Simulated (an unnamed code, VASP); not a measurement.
TiRh in VASP and in the unnamed code

File INCAR:

```
SYSTEM = TiRh
PREC = Accurate
ENCUT = 600
EDIFF = 1E-7
ISMEAR = 0
SIGMA = 0.1
LREAL = .False.
LASPH = .True.
NELM = 100
ALGO = Fast
ISIF = 3
LWAVE = .False.
LCHARG = .False.
IBRION = 2
NSW = 100
EDIFFG = -0.005
```

Contents of KPOINTS:

```
regular mesh
0
Gamma
  14 14 12
  0 0 0
```

Contents of POSCAR:

```
TiRh
1.0
    2.8871121725      0.0000000000      0.0000000000
    0.0000000000      2.8871121725      0.0000000000
    0.0000000000      0.0000000000      3.3782759956
Ti Rh
1 1
Direct
    0.5000000000      0.5000000000      0.5000000000
    0.0000000000      0.0000000000      0.0000000000
```

Input for the unnamed code:

```yaml
crystal:
  lattice:
    - [2.8871121725, 0.0, 0.0]
    - [0.0, 2.8871121725, 0.0]
    - [0.0, 0.0, 3.3782759956]
  atoms:
    - { symbol: Ti, position: [0.5, 0.5, 0.5] }
    - { symbol: Rh, position: [0.0, 0.0, 0.0] }
basis:
  ecutwfc: 420
kpoints:
  mp_grid: { grid: [14, 14, 12] }
hamiltonian:
  xc: lda
scf:
  occupations: { method: gaussian, width: 0.1 }
output:
  forces: true
  stress: true
  eigenvalues: true
  write_density: true
  write_potential: true
  elf: true
  volumetric_format: npy
relax:
  adjacent_minimum: "off"
  f_tol: 0.005
  max_steps: 80
  cell: { stress_tol: 0.05 }
```

Alike in both runs: task relaxation of cell and atoms; functional LDA; k mesh 14 × 14 × 12; occupations gaussian, width 0.1 eV; no spin polarisation.

|  | VASP | unnamed code |
| --- | --- | --- |
| version | VASP 6.6.1 | unnamed code |
| potentials or method | VASP PAW LDA potentials, release 64 (Ti_sv, Rh_pv) | scalar-relativistic, plane waves, PAW |
| plane-wave cutoff (eV) | 600 | 420 |
| valence electrons in the cell | 27 | 29 |

|  | VASP | unnamed code | unnamed code less VASP |
| --- | --- | --- | --- |
| gap on the k mesh at the Fermi level, each at its own relaxed structure (eV) | none | none | - |
| relaxed volume (Å³/atom) | 14.08 | 14.06 | -0.027 |
| relaxed cell length with the largest relative difference (Å) | 2.903 | 2.900 | -0.0025 |

A gap of «none» marks a metal or a gap that the smearing closes. The two sets of potentials don't hold the same shells in valence.

Run times:

- unnamed code: 28 s of wall time on 1 thread of an AMD EPYC 7R13 (Zen 3), started by `dft run input.yaml --threads 1 --pin off --max-ram 2560MiB --backend cpu --events-out ev --progress --plain --runs-dir out`.

Each run was timed once on a host shared with other jobs, which can slow it. The unnamed code's time covers its whole relaxation, of 5 steps. The unnamed code was a development build.
